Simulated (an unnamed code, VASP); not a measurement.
# In2Te5 in two plane-wave programs, part 2 of 2

Aim: how closely do two programs agree when they are given the same cell, functional and k mesh? Of the first pair: The structure shown is the start of the unnamed-code relaxation below; VASP solves that cell, so the two are compared at the walk's first step.

VASP 6.6.1 and the unnamed code.

So far: The structure; the unnamed code: relaxation, PBEsol with D3(BJ); VASP: single point, PBEsol with D3(BJ), start cell, pair 1.

## (3) VASP: single point, PBEsol with D3(BJ), start cell, pair 1 (continued)

Level of this step: PBEsol with D3(BJ); plane waves and PAW (Te, In_d) (VASP).

Numbers of over 12 decimals in the logs are rounded to 6 here.

OUTCAR, selected parts (step 3):

```text
ion  position               nearest neighbor table
   1  0.768  0.465  0.442-   6 2.75   3 2.98   3 3.13
   2  0.021  0.975  0.451-   6 2.85   6 2.86   7 2.90
   3  0.330  0.389  0.500-   1 2.98   5 2.99   1 3.13   5 3.14
   4  0.610  0.801  0.550-   7 2.85   7 2.85   6 2.89
   5  0.843  0.313  0.558-   7 2.75   3 2.99   3 3.14
   6  0.624  0.770  0.468-   1 2.75   2 2.85   2 2.86   4 2.89   7 3.73   7 3.74
   7  0.008  0.006  0.533-   5 2.75   4 2.85   4 2.85   2 2.90   6 3.73   6 3.74

  LATTYP: Found a simple monoclinic cell.
 ALAT       =     4.3480000000
 B/A-ratio  =     8.1416743330
 C/A-ratio  =     2.0170352196
 COS(beta)  =    -0.2475382995

 Subroutine GETGRP returns: Found  1 space group operations
 (whereof  1 operations were pure point group operations)

The static configuration has the point symmetry C_1 .

 Found      8 irreducible k-points:

   k-points           NKPTS =      8   k-points in BZ     NKDIM =      8   number of bands    NBANDS=     35

   dimension x,y,z NGX =    28 NGY =   60 NGZ =  240
   dimension x,y,z NGXF=    56 NGYF=  120 NGZF=  480

   ENCUT  =  400.0 eV  29.40 Ry    5.42 a.u.   7.09 14.30 57.73*2*pi/ulx,y,z

   NELECT =      56.0000    total number of electrons

 k-points in reciprocal lattice and weights: Automatic mesh
   0.00000000  0.00000000  0.00000000       0.083
   0.16666667  0.00000000  0.00000000       0.167
   0.33333333  0.00000000  0.00000000       0.167
   0.50000000  0.00000000  0.00000000       0.083
   0.00000000  0.50000000  0.00000000       0.083
   0.16666667  0.50000000  0.00000000       0.167
   0.33333333  0.50000000  0.00000000       0.167
   0.50000000  0.50000000  0.00000000       0.083

 dipolmoment           0.000000      0.000000      0.000177 electrons x Angstroem

 average (electrostatic) potential at core
       1 -96.9287       2 -96.9071       3 -97.3148       4 -96.9223       5 -96.9031
       6-104.1259       7-104.1257

 E-fermi :  -2.6432

 k-point     1 :       0.0000    0.0000    0.0000
  band No.  band energies     occupation
    ...
     24      -4.3296      2.00000
     25      -4.0237      2.00000
     26      -3.8665      2.00000
     27      -3.7349      2.00000
     28      -3.5805      2.00000
     29      -2.0704      0.00000
     30      -1.8798      0.00000
     31      -1.8512      0.00000
     32      -1.2575      0.00000
     33      -0.2768      0.00000
    ...

 k-point     2 :       0.1667    0.0000    0.0000
  band No.  band energies     occupation
    ...
     24      -4.4810      2.00000
     25      -4.3780      2.00000
     26      -4.1208      2.00000
     27      -3.5156      2.00000
     28      -3.4697      2.00000
     29      -1.6985      0.00000
     30      -1.5930      0.00000
     31      -1.3060      0.00000
     32      -1.0592      0.00000
     33       0.0656      0.00000
    ...

 k-point     3 :       0.3333    0.0000    0.0000
  band No.  band energies     occupation
    ...
     24      -4.6597      2.00000
     25      -4.5196      2.00000
     26      -4.1359      2.00000
     27      -3.9703      2.00000
     28      -3.8119      2.00000
     29      -1.5360      0.00000
     30      -1.1960      0.00000
     31      -0.9645      0.00000
     32      -0.8245      0.00000
     33      -0.0546      0.00000
    ...

 Edisp (eV)   -1.54423

  Total      -3.59314    -3.29807    -2.09089     0.01398    -0.00746    -0.01997
  in kB      -4.40170    -4.04022    -2.56140     0.01712    -0.00914    -0.02447
  external pressure =       -3.67 kB  Pullay stress =        0.00 kB

  energy-cutoff  :      400.00
  volume of cell :     1307.87
      direct lattice vectors                 reciprocal lattice vectors
     4.348000000  0.000000000  0.000000000     0.229990800 -0.058760262  0.000000000
     2.170928000  8.497128000  0.000000000     0.000000000  0.117686823  0.000000000
     0.000000000  0.000000000 35.400000000     0.000000000  0.000000000  0.028248588

 POSITION                                       TOTAL-FORCE (eV/Angst)
 -----------------------------------------------------------------------------------
      4.34717      3.95227     15.65088         0.025689      0.017985      0.262920
      2.20907      8.28702     15.97881         0.016019     -0.028303      0.175335
      2.28013      3.30171     17.68930        -0.062043     -0.018725      0.057776
      4.39106      6.80686     19.46390        -0.017526      0.009106     -0.165224
      4.34400      2.65632     19.74912         0.042085      0.007813     -0.292860
      4.38641      6.54201     16.58390        -0.003440      0.027721      0.116313
      0.04911      0.05452     18.86195        -0.000785     -0.015597     -0.154261
 -----------------------------------------------------------------------------------
    total drift:                               -0.000973     -0.000128     -0.001762

  FREE ENERGIE OF THE ION-ELECTRON SYSTEM (eV)
  ---------------------------------------------------
  free  energy   TOTEN  =       -26.0983800598 eV

  energy  without entropy=      -26.0983800598  energy(sigma->0) =      -26.09838006

 vacuum level on the upper side and lower side of the slab         1.800         1.799

 total charge
# of ion       s       p       d       tot
------------------------------------------
    1        1.396   1.920   0.024   3.340
    2        1.385   1.979   0.020   3.384
    3        1.462   1.728   0.050   3.240
    4        1.385   1.979   0.020   3.384
    5        1.396   1.920   0.023   3.339
    6        0.854   0.631   9.886  11.371
    7        0.855   0.632   9.886  11.373
--------------------------------------------------
tot          8.732  10.789  19.910  39.431

[... 3 further parts left out ...]
```

## (4) Side by side

Known differences besides the potentials themselves: the unnamed code cuts the interaction across the vacuum, VASP repeats the sheet with a dipole correction (LDIPOL); the data sets hold 106 valence electrons in the unnamed code (on its PAW soft_1 files) and 56 in VASP; the cutoff is 420 eV in the unnamed code and 400 eV in VASP; the unnamed code makes its cores anew for this functional, VASP keeps those of its PBE data sets. Total energies have different zeros and are not compared.

Forces (eV/Å; atoms numbered as in POSCAR):

```tsv
atom	unnamed code x, y, z	VASP x, y, z
Te1	0.021, 0.024, 0.275	0.026, 0.018, 0.263
Te2	0.016, -0.040, 0.190	0.016, -0.028, 0.175
Te3	-0.054, -0.018, 0.057	-0.062, -0.019, 0.058
Te4	-0.017, 0.021, -0.181	-0.018, 0.009, -0.165
Te5	0.038, 0.001, -0.305	0.042, 0.008, -0.293
In6	-0.004, 0.034, 0.120	-0.003, 0.028, 0.116
In7	-0.001, -0.022, -0.156	-0.001, -0.016, -0.154
```

The forces differ by 8.0 meV/Å r.m.s., which is 7.1 % of the r.m.s. force of 0.112 eV/Å (both taken over all components). Where the cell holds vacuum, a pressure given here is an average over it and none of the material.

## (5) the unnamed code: relaxation, PBEsol with D3(BJ)

This run makes the geometry at which the two programs are then compared.

The structure compared here is the end of the unnamed-code relaxation.

This is the run of step 2 again, met here at its other cell.

## (6) VASP: single point, PBEsol with D3(BJ), relaxed cell, pair 2

The same cell, functional, mesh and smearing now go to VASP, with its own data sets.

INCAR

```
SYSTEM = In2Te5
PREC = Accurate
ENCUT = 400
EDIFF = 1E-06
NELM = 120
ISMEAR = -1
SIGMA = 0.02
LREAL = .FALSE.
ALGO = Normal
GGA = PS
IVDW = 12
NBANDS = 35
LORBIT = 11
LWAVE = .FALSE.
LCHARG = .FALSE.
ISIF = 2
LDIPOL = .TRUE.
IDIPOL = 3
DIPOL = 0.5 0.5 0.5
LVHAR = .TRUE.
LASPH = .TRUE.
GGA_COMPAT = .FALSE.
EFERMI = MIDGAP
NELMDL = -8
KPAR = 2
```

POSCAR

```
In2Te5
1.0
    4.2284876830     -0.0116396108      0.0000000000
    2.0885094771      8.0144874126      0.0000000000
    0.0000000000      0.0000000000     35.4000000000
Te In
5 2
Direct
    0.7840247173      0.4488648215      0.4415597922
    0.0182698143      0.9879904907      0.4517124680
    0.3149082900      0.3883867409      0.5003228480
    0.6116453762      0.7889277517      0.5489027080
    0.8456464348      0.3279362512      0.5590885391
    0.6253592229      0.7675202704      0.4684204706
    0.0046794644      0.0093588637      0.5321927032
```

KPOINTS

```
Automatic mesh
0
Gamma
6 2 1
0 0 0
```

Potentials, in the order of the species: Te and In_d (PBE family, release 64).

The run is started by

```sh
$ mpirun -np 2 vasp_std
```

Log:

```text
[banner, memory and clock lines left out]
running    2 mpi-ranks, on    1 nodes
[...]
[... a notice as in an earlier step ...]

 LDA part: xc-table for (Slater+PW92), standard interpolation
 POSCAR, INCAR and KPOINTS ok, starting setup
[...]
entering main loop
       N       E                     dE             d eps       ncg     rms          rms(c)
DAV:   1     0.368777537764E+03    0.36878E+03   -0.16470E+04   736   0.894E+02
DAV:   2     0.172925433082E+02   -0.35148E+03   -0.34791E+03   786   0.239E+02
DAV:   3    -0.231051072531E+02   -0.40398E+02   -0.40269E+02   666   0.953E+01
DAV:   4    -0.249187027011E+02   -0.18136E+01   -0.18107E+01   824   0.249E+01
[...]
DAV:  27    -0.245695089080E+02   -0.47145E-05   -0.77242E-08   432   0.110E-03    0.620E-04
DAV:  28    -0.245695107872E+02   -0.18791E-05   -0.22457E-08   351   0.599E-04    0.205E-04
DAV:  29    -0.245695115521E+02   -0.76493E-06   -0.63232E-09   335   0.615E-04
   1 F= -.26256332E+02 E0= -.26256332E+02  d E =-.423799E-12
```

Parts of OUTCAR (step 6):

```text
 Edisp (eV)   -1.68682

  Total       0.06167     0.03985     0.09243     0.00203    -0.00519     0.00071
  in kB       0.08230     0.05318     0.12336     0.00271    -0.00693     0.00095
  external pressure =        0.09 kB  Pullay stress =        0.00 kB

 POSITION                                       TOTAL-FORCE (eV/Angst)
 -----------------------------------------------------------------------------------
      4.25270      3.58830     15.63122        -0.000615     -0.007464     -0.017173
      2.14068      7.91802     15.99062         0.001310      0.014303     -0.018511
      2.14274      3.10906     17.71143        -0.000327      0.001024      0.000369
      4.23402      6.31573     19.43116        -0.000151     -0.016029      0.018495
      4.26070      2.61840     19.79173         0.000599      0.008169      0.017114
      4.24730      6.14400     16.58208        -0.001671     -0.006452     -0.005495
      0.03933      0.07495     18.83962         0.000855      0.006449      0.005202
 -----------------------------------------------------------------------------------
    total drift:                                0.001558      0.000003     -0.000759

  FREE ENERGIE OF THE ION-ELECTRON SYSTEM (eV)
  ---------------------------------------------------
  free  energy   TOTEN  =       -26.2563323977 eV

  energy  without entropy=      -26.2563323977  energy(sigma->0) =      -26.25633240

[... 1 part as in an earlier step ...]

[... 2 further parts left out ...]
[key lines of the parts left out:]
E-fermi :  -2.4437
```

## (7) Comparison

What differs besides the data sets and the points named for the pairs above, as far as they apply: the data sets hold 106 valence electrons in the unnamed code (on its PAW soft_1 files) and 56 in VASP. Total energies have different zeros and are not compared.

Both answers:

```tsv
quantity	unnamed code	VASP	difference
gap on the k mesh (eV)	1.071	1.072	-0.001
```

The largest component of a force difference here is 17 meV/Å. A gap on the mesh is an upper bound, since the band edges may lie between its points. Where the cell holds vacuum, a pressure given here is an average over it and none of the material.

## (8) Outcome

| Quantity | Value |
| --- | --- |
| r.m.s. force difference (single point, PBEsol with D3(BJ), start cell, pair 1) | 8.0 meV/Å |
| difference in gap on the k mesh (single point, PBEsol with D3(BJ), relaxed cell, pair 2) | -0.0014 eV |
| r.m.s. force difference (single point, PBEsol with D3(BJ), relaxed cell, pair 2) | 9.2 meV/Å |

The r.m.s. force difference is 9.2 meV/Å (single point, PBEsol with D3(BJ), relaxed cell, pair 2), within the 12 meV/Å picked in this series as the mark of a large difference. The data sets hold unlike numbers of valence electrons (106 in the unnamed code and 56 in VASP), so part of the differences may come from the potentials. How closely two codes agree says nothing of how well the functional describes the real material.

[Lines on the potential files, build, host, timing and source positions are cut from VASP's logs without a mark.]

[Logs are printed without paths, hosts, clocks, repeated set-up lines and the standing remarks that a program may print on its own settings, such as how far it seeks lower states.]

[Hosts, paths, dates, database ids (printed as entryN), source tags and the programs' standing remarks are cut or masked in the printed files.]

[VASP runs that did not converge can be left out without a line of their own.]
